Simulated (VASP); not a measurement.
## Band gap of BaO: cutoff, mesh and cell

Aim: test what besides the functional moves the gap of BaO. The starting structure is a cell with measured lattice constants from the literature and the atomic positions of a computed structure of the Materials Project. Cell and atoms stay as given unless a step says otherwise.

Method: Kohn-Sham DFT with plane waves and PAW; LDA, in VASP 6.6.1.

## Step 1: Starting point

Symmetry: Fm-3m, No. 225, cubic system. The conventional cell has a = 5.539 Å, b = 5.539 Å, c = 5.539 Å, α = 90.00°, β = 90.00°, γ = 90.00°. Ba has 6 O at 2.77 Å nearest. Nearest to O lie 6 Ba at 2.77 Å. Farther neighbours and most contacts between anions are not listed.

## Step 2: Reference bands

The input, INCAR:

```
SYSTEM = BaO
PREC = Accurate
ENCUT = 460
EDIFF = 1E-06
NELM = 100
ISMEAR = 0
SIGMA = 0.03
LREAL = .FALSE.
ALGO = Normal
GGA = CA
NBANDS = 20
LORBIT = 11
LWAVE = .FALSE.
LCHARG = .FALSE.
KPAR = 4
LASPH = .TRUE.
```

The input, POSCAR:

```
BaO
1.0
    0.0000000000      2.7695000000      2.7695000000
    2.7695000000      0.0000000000      2.7695000000
    2.7695000000      2.7695000000      0.0000000000
Ba O
1 1
Direct
    0.0000000000      0.0000000000      0.0000000000
    0.5000000000      0.5000000000      0.5000000000
```

The input, KPOINTS:

```
Automatic mesh
0
Gamma
6 6 6
0 0 0
```

The input, KPOINTS_OPT:

```
Line mode
10
Line-mode
Reciprocal
  0.00000000   0.00000000   0.00000000 GAMMA
  0.50000000   0.00000000   0.50000000 X

  0.50000000   0.00000000   0.50000000 X
  0.50000000   0.25000000   0.75000000 W

  0.50000000   0.25000000   0.75000000 W
  0.37500000   0.37500000   0.75000000 K

  0.37500000   0.37500000   0.75000000 K
  0.00000000   0.00000000   0.00000000 GAMMA

  0.00000000   0.00000000   0.00000000 GAMMA
  0.50000000   0.50000000   0.50000000 L

  0.50000000   0.50000000   0.50000000 L
  0.62500000   0.25000000   0.62500000 U

  0.62500000   0.25000000   0.62500000 U
  0.50000000   0.25000000   0.75000000 W

  0.50000000   0.25000000   0.75000000 W
  0.50000000   0.50000000   0.50000000 L

  0.50000000   0.50000000   0.50000000 L
  0.37500000   0.37500000   0.75000000 K

  0.62500000   0.25000000   0.62500000 U
  0.50000000   0.00000000   0.50000000 X
```

Potentials, in the order of the species: Ba_sv and O (LDA family, release 64).

On the command line:

```console
$ mpirun -np 4 vasp_std
```

The program printed:

```text
[banner, memory and clock lines left out]
running    4 mpi-ranks, on    1 nodes
 distrk:  each k-point on    1 cores,    4 groups
 distr:  one band on    1 cores,    1 groups

 POSCAR found type information on POSCAR BaO
 POSCAR found :  2 types and       2 ions
 LDA part: xc-table for (Slater(with rela. corr.)+CA(PZ))
 , standard interpolation
 POSCAR, INCAR and KPOINTS ok, starting setup
 FFT: planning ... GRIDC
 FFT: planning ... GRID_SOFT
 FFT: planning ... GRID
 WAVECAR not read
 entering main loop
       N       E                     dE             d eps       ncg     rms          rms(c)
DAV:   1     0.658620944096E+02    0.65862E+02   -0.70082E+03   640   0.680E+02
DAV:   2    -0.122061438557E+02   -0.78068E+02   -0.72628E+02   840   0.168E+02
DAV:   3    -0.156376827334E+02   -0.34315E+01   -0.33975E+01   848   0.296E+01
DAV:   4    -0.156673472692E+02   -0.29665E-01   -0.29658E-01   752   0.270E+00
DAV:   5    -0.156677731115E+02   -0.42584E-03   -0.42584E-03   776   0.274E-01    0.935E+00
DAV:   6    -0.134451232209E+02    0.22226E+01   -0.45063E+00   696   0.160E+01    0.631E+00
DAV:   7    -0.131696564816E+02    0.27547E+00   -0.39891E-01   744   0.450E+00    0.229E+00
DAV:   8    -0.131061183664E+02    0.63538E-01   -0.12711E-01   784   0.253E+00    0.495E-01
DAV:   9    -0.131034988264E+02    0.26195E-02   -0.63212E-03   788   0.620E-01    0.192E-01
DAV:  10    -0.131035204400E+02   -0.21614E-04   -0.12168E-03   704   0.225E-01    0.890E-02
DAV:  11    -0.131034786491E+02    0.41791E-04   -0.22832E-04   732   0.102E-01    0.300E-02
DAV:  12    -0.131034717186E+02    0.69305E-05   -0.13991E-05   740   0.238E-02    0.738E-03
DAV:  13    -0.131034707068E+02    0.10118E-05   -0.15339E-06   736   0.922E-03    0.132E-03
DAV:  14    -0.131034707459E+02   -0.39146E-07   -0.14714E-07   392   0.270E-03
   1 F= -.13103471E+02 E0= -.13103471E+02  d E =-.256576E-11
 Start KPOINTS_OPT (optional k-point list driver)
k-point batch [1-16\100]
       N       E                     dE             ncg
DAV:   1    -0.801683032133E+03   -0.67680E+04      640
DAV:   2    -0.193060491589E+04   -0.11289E+04      828
DAV:   3    -0.197588183204E+04   -0.45277E+02      824
DAV:   4    -0.197638980037E+04   -0.50797E+00      784
DAV:   5    -0.197639701864E+04   -0.72183E-02      776
DAV:   6    -0.197639715423E+04   -0.13559E-03      808
DAV:   7    -0.197639715730E+04   -0.30687E-05      728
DAV:   8    -0.197639715739E+04   -0.85075E-07      500
[...]
k-point batch [97-100\100]
       N       E                     dE             ncg
DAV:   1     0.650614617483E+04   -0.26910E+04      160
DAV:   2     0.623025486777E+04   -0.27589E+03      188
DAV:   3     0.621806823850E+04   -0.12187E+02      216
DAV:   4     0.621798601666E+04   -0.82222E-01      204
DAV:   5     0.621798532011E+04   -0.69654E-03      200
DAV:   6     0.621798531191E+04   -0.82062E-05      200
DAV:   7     0.621798531181E+04   -0.10304E-06      168
```

The job ended after 10 s (4 MPI ranks of Intel Xeon 6975P-C (Granite Rapids), shared host; peak memory 0.57 GiB; 37 s of CPU time).

The logs omit lines about the potential files and the build; timing stands in the text.

Parts of OUTCAR (step 2):

```text
ion  position               nearest neighbor table
   1  0.000  0.000  0.000-   2 2.77   2 2.77   2 2.77   2 2.77   2 2.77   2 2.77
   2  0.500  0.500  0.500-   1 2.77   1 2.77   1 2.77   1 2.77   1 2.77   1 2.77

  LATTYP: Found a face centered cubic cell.
 ALAT       =     5.5390000000

 Subroutine GETGRP returns: Found 48 space group operations
 (whereof 48 operations were pure point group operations)

The static configuration has the point symmetry O_h .

 Found     16 irreducible k-points:

   k-points           NKPTS =     16   k-points in BZ     NKDIM =     16   number of bands    NBANDS=     20

   dimension x,y,z NGX =    28 NGY =   28 NGZ =   28
   dimension x,y,z NGXF=    56 NGYF=   56 NGZF=   56

   ENCUT  =  460.0 eV  33.81 Ry    5.81 a.u.   6.85  6.85  6.85*2*pi/ulx,y,z

   NELECT =      16.0000    total number of electrons

 k-points in reciprocal lattice and weights: Automatic mesh
   0.00000000  0.00000000  0.00000000       0.005
   0.16666667  0.00000000  0.00000000       0.037
   0.33333333  0.00000000  0.00000000       0.037
   0.50000000  0.00000000  0.00000000       0.019
   0.16666667  0.16666667  0.00000000       0.028
   0.33333333  0.16666667  0.00000000       0.111
   0.50000000  0.16666667  0.00000000       0.111
  -0.33333333  0.16666667  0.00000000       0.111
  -0.16666667  0.16666667  0.00000000       0.056
[...]
-0.33333333  0.33333333  0.16666667       0.111
  -0.33333333  0.50000000  0.16666667       0.056

 average (electrostatic) potential at core
       1 -35.2372       2 -72.0477

 E-fermi :   1.6605

 k-point     1 :       0.0000    0.0000    0.0000
  band No.  band energies     occupation
    ...
      4      -8.7264      2.00000
      5      -8.7264      2.00000
      6       1.1693      2.00000
      7       1.1693      2.00000
      8       1.1693      2.00000
      9       4.8596      0.00000
     10       6.1362      0.00000
     11       6.1362      0.00000
     12       6.1362      0.00000
     13       8.4507      0.00000
    ...

 k-point     2 :       0.1667    0.0000    0.0000
  band No.  band energies     occupation
    ...
      4      -8.7586      2.00000
      5      -8.7586      2.00000
      6       0.6027      2.00000
      7       0.8311      2.00000
      8       0.8311      2.00000
      9       5.7993      0.00000
     10       6.1138      0.00000
     11       6.6500      0.00000
     12       6.6500      0.00000
     13       9.1391      0.00000
    ...

 k-point     3 :       0.3333    0.0000    0.0000
  band No.  band energies     occupation
    ...
      4      -8.8207      2.00000
      5      -8.8207      2.00000
      6      -0.2124      2.00000
      7       0.2628      2.00000
      8       0.2628      2.00000
      9       6.0509      0.00000
     10       7.8900      0.00000
     11       7.8900      0.00000
     12       8.2461      0.00000
     13      10.6815      0.00000
    ...

  Total       -0.7669393     -0.7669393     -0.7669393      0.0000000      0.0000000      0.0000000
  in kB      -28.9226097    -28.9226097    -28.9226097      0.0000000      0.0000000      0.0000000
  external PRESSURE =     -28.9226097 kB  Pullay stress =       0.0000000 kB

  energy-cutoff  :      460.00
  volume of cell :       42.48
      direct lattice vectors                 reciprocal lattice vectors
     0.000000000  2.769500000  2.769500000    -0.180538003  0.180538003  0.180538003
     2.769500000  0.000000000  2.769500000     0.180538003 -0.180538003  0.180538003
     2.769500000  2.769500000  0.000000000     0.180538003  0.180538003 -0.180538003

 POSITION                                       TOTAL-FORCE (eV/Angst)
 -----------------------------------------------------------------------------------
      0.00000      0.00000      0.00000        -0.000000      0.000000      0.000000
      2.76950      2.76950      2.76950         0.000000     -0.000000     -0.000000
 -----------------------------------------------------------------------------------
    total drift:                                0.000000      0.000000      0.000000

  FREE ENERGIE OF THE ION-ELECTRON SYSTEM (eV)
  ---------------------------------------------------
  free  energy   TOTEN  =       -13.1034707459 eV

  energy  without entropy=      -13.1034707459  energy(sigma->0) =      -13.10347075

 total charge
# of ion       s       p       d       tot
------------------------------------------
    1        2.016   5.611   0.343   7.970
    2        1.555   3.359   0.000   4.915
--------------------------------------------------
tot          3.571   8.970   0.343  12.884

[... 3 further parts left out ...]
```

At this level the cell is under a tension of 2.9 GPa, so at these settings it is away from equilibrium.

The reference gap is 1.826 eV.

## Step 3: Bands with cell and atoms relaxed by LDA

Against step 2 the input has another starting structure. The cell comes from a relaxation at this level, not shown (41.15 Å³).

INCAR is that of step 2.

The input, POSCAR:

```
BaO
1.0
    0.0000000000      2.7401539129      2.7401539129
    2.7401539129      0.0000000000      2.7401539129
    2.7401539129      2.7401539129      0.0000000000
Ba O
1 1
Direct
    0.0000000000      0.0000000000      0.0000000000
    0.5000000000      0.5000000000      0.5000000000
```

KPOINTS is that of step 2.

KPOINTS_OPT is that of step 2.

On the command line:

```console
$ mpirun -np 4 vasp_std
```

The program printed:

```text
[... set-up lines as in an earlier step ...]
 entering main loop
       N       E                     dE             d eps       ncg     rms          rms(c)
DAV:   1     0.683437759223E+02    0.68344E+02   -0.71295E+03   640   0.680E+02
DAV:   2    -0.122634941489E+02   -0.80607E+02   -0.73241E+02   852   0.165E+02
DAV:   3    -0.156558557388E+02   -0.33924E+01   -0.33648E+01   788   0.305E+01
DAV:   4    -0.156929563229E+02   -0.37101E-01   -0.37088E-01   764   0.344E+00
[...]
DAV:  11    -0.131140559625E+02    0.44161E-04   -0.21869E-04   724   0.101E-01    0.291E-02
DAV:  12    -0.131140505159E+02    0.54465E-05   -0.11407E-05   756   0.218E-02    0.606E-03
DAV:  13    -0.131140497811E+02    0.73487E-06   -0.11149E-06   700   0.854E-03
   1 F= -.13114050E+02 E0= -.13114050E+02  d E =-.230389E-21
 Start KPOINTS_OPT (optional k-point list driver)
k-point batch [1-16\100]
       N       E                     dE             ncg
DAV:   1    -0.719562717331E+03   -0.66330E+04      640
DAV:   2    -0.187611058843E+04   -0.11565E+04      820
DAV:   3    -0.192545898985E+04   -0.49348E+02      804
DAV:   4    -0.192596535401E+04   -0.50636E+00      824
DAV:   5    -0.192597149522E+04   -0.61412E-02      792
DAV:   6    -0.192597159605E+04   -0.10084E-03      824
DAV:   7    -0.192597159811E+04   -0.20579E-05      708
DAV:   8    -0.192597159816E+04   -0.51248E-07      504
[...]
k-point batch [97-100\100]
       N       E                     dE             ncg
DAV:   1     0.631945736177E+04   -0.25244E+04      160
DAV:   2     0.604081978936E+04   -0.27864E+03      216
DAV:   3     0.603018791743E+04   -0.10632E+02      216
DAV:   4     0.603006848825E+04   -0.11943E+00      204
DAV:   5     0.603006746041E+04   -0.10278E-02      188
DAV:   6     0.603006744875E+04   -0.11666E-04      220
DAV:   7     0.603006744859E+04   -0.15971E-06      156
```

It took 9.6 s on 4 MPI ranks; peak memory 0.56 GiB.

OUTCAR, selected parts (step 3):

```text
  Total       -0.0916971     -0.0916971     -0.0916971     -0.0000000     -0.0000000      0.0000000
  in kB       -3.5703544     -3.5703544     -3.5703544     -0.0000000     -0.0000000      0.0000000
  external PRESSURE =      -3.5703544 kB  Pullay stress =       0.0000000 kB

 POSITION                                       TOTAL-FORCE (eV/Angst)
 -----------------------------------------------------------------------------------
      0.00000      0.00000      0.00000         0.000000      0.000000      0.000000
      2.74015      2.74015      2.74015         0.000000     -0.000000     -0.000000
 -----------------------------------------------------------------------------------
    total drift:                                0.000000      0.000000      0.000000

  FREE ENERGIE OF THE ION-ELECTRON SYSTEM (eV)
  ---------------------------------------------------
  free  energy   TOTEN  =       -13.1140497811 eV

  energy  without entropy=      -13.1140497811  energy(sigma->0) =      -13.11404978

[... 1 part as in an earlier step ...]

[... 2 further parts left out ...]
[key lines of the parts left out:]
E-fermi :   1.9627
```

With cell and atoms relaxed by LDA the gap is 1.703 eV, -0.122 eV from the reference.

## Step 4: Bands with no band path

Against step 2 the input has no band path (also changed: NBANDS).

INCAR, as its differences from that of step 3:

```diff
@@ -10,3 +10,3 @@
 GGA = CA
-NBANDS = 20
+NBANDS = 14
 LORBIT = 11
```

The input, POSCAR:

```
BaO
1.0
    0.0000000000      2.7695000000      2.7695000000
    2.7695000000      0.0000000000      2.7695000000
    2.7695000000      2.7695000000      0.0000000000
Ba O
1 1
Direct
    0.0000000000      0.0000000000      0.0000000000
    0.5000000000      0.5000000000      0.5000000000
```

KPOINTS is that of step 3.

On the command line:

```console
$ mpirun -np 4 vasp_std
```

The program printed:

```text
[... set-up lines as in an earlier step ...]
 entering main loop
       N       E                     dE             d eps       ncg     rms          rms(c)
DAV:   1     0.714360486639E+02    0.71436E+02   -0.74814E+03   448   0.971E+02
DAV:   2    -0.116455410625E+02   -0.83082E+02   -0.74554E+02   624   0.194E+02
DAV:   3    -0.155958869005E+02   -0.39503E+01   -0.39116E+01   538   0.435E+01
DAV:   4    -0.156655659737E+02   -0.69679E-01   -0.69654E-01   540   0.613E+00
[...]
DAV:  11    -0.131034775545E+02    0.46249E-04   -0.19037E-04   472   0.136E-01    0.320E-02
DAV:  12    -0.131034707173E+02    0.68372E-05   -0.95395E-06   504   0.287E-02    0.220E-03
DAV:  13    -0.131034707055E+02    0.11795E-07   -0.54383E-07   302   0.569E-03
   1 F= -.13103471E+02 E0= -.13103471E+02  d E =-.146824E-11
```

It took 3 s on 4 MPI ranks; peak memory 0.52 GiB.

From OUTCAR (step 4):

```text
  Total       -0.7641065     -0.7641065     -0.7641065      0.0000000      0.0000000     -0.0000000
  in kB      -28.8157814    -28.8157814    -28.8157814      0.0000000      0.0000000     -0.0000000
  external PRESSURE =     -28.8157814 kB  Pullay stress =       0.0000000 kB

 POSITION                                       TOTAL-FORCE (eV/Angst)
 -----------------------------------------------------------------------------------
      0.00000      0.00000      0.00000        -0.000000     -0.000000      0.000000
      2.76950      2.76950      2.76950         0.000000      0.000000     -0.000000
 -----------------------------------------------------------------------------------
    total drift:                                0.000000      0.000000      0.000000

  FREE ENERGIE OF THE ION-ELECTRON SYSTEM (eV)
  ---------------------------------------------------
  free  energy   TOTEN  =       -13.1034707055 eV

  energy  without entropy=      -13.1034707055  energy(sigma->0) =      -13.10347071

[... 1 part as in an earlier step ...]

[... 2 further parts left out ...]
[key lines of the parts left out:]
E-fermi :   1.6621
```

With no band path the gap is 1.826 eV, +0.000 eV from the reference, read on the mesh alone.

(Continued in part 2 of 2.)

[Lines on the potential files, build, host, timing and source positions are cut from VASP's logs without a mark.]

[Logs are printed without paths, hosts, clocks, repeated set-up lines and the standing remarks that a program may print on its own settings, such as how far it seeks lower states.]

[Hosts, paths, dates, database ids (printed as entryN), source tags and the programs' standing remarks are cut or masked in the printed files.]
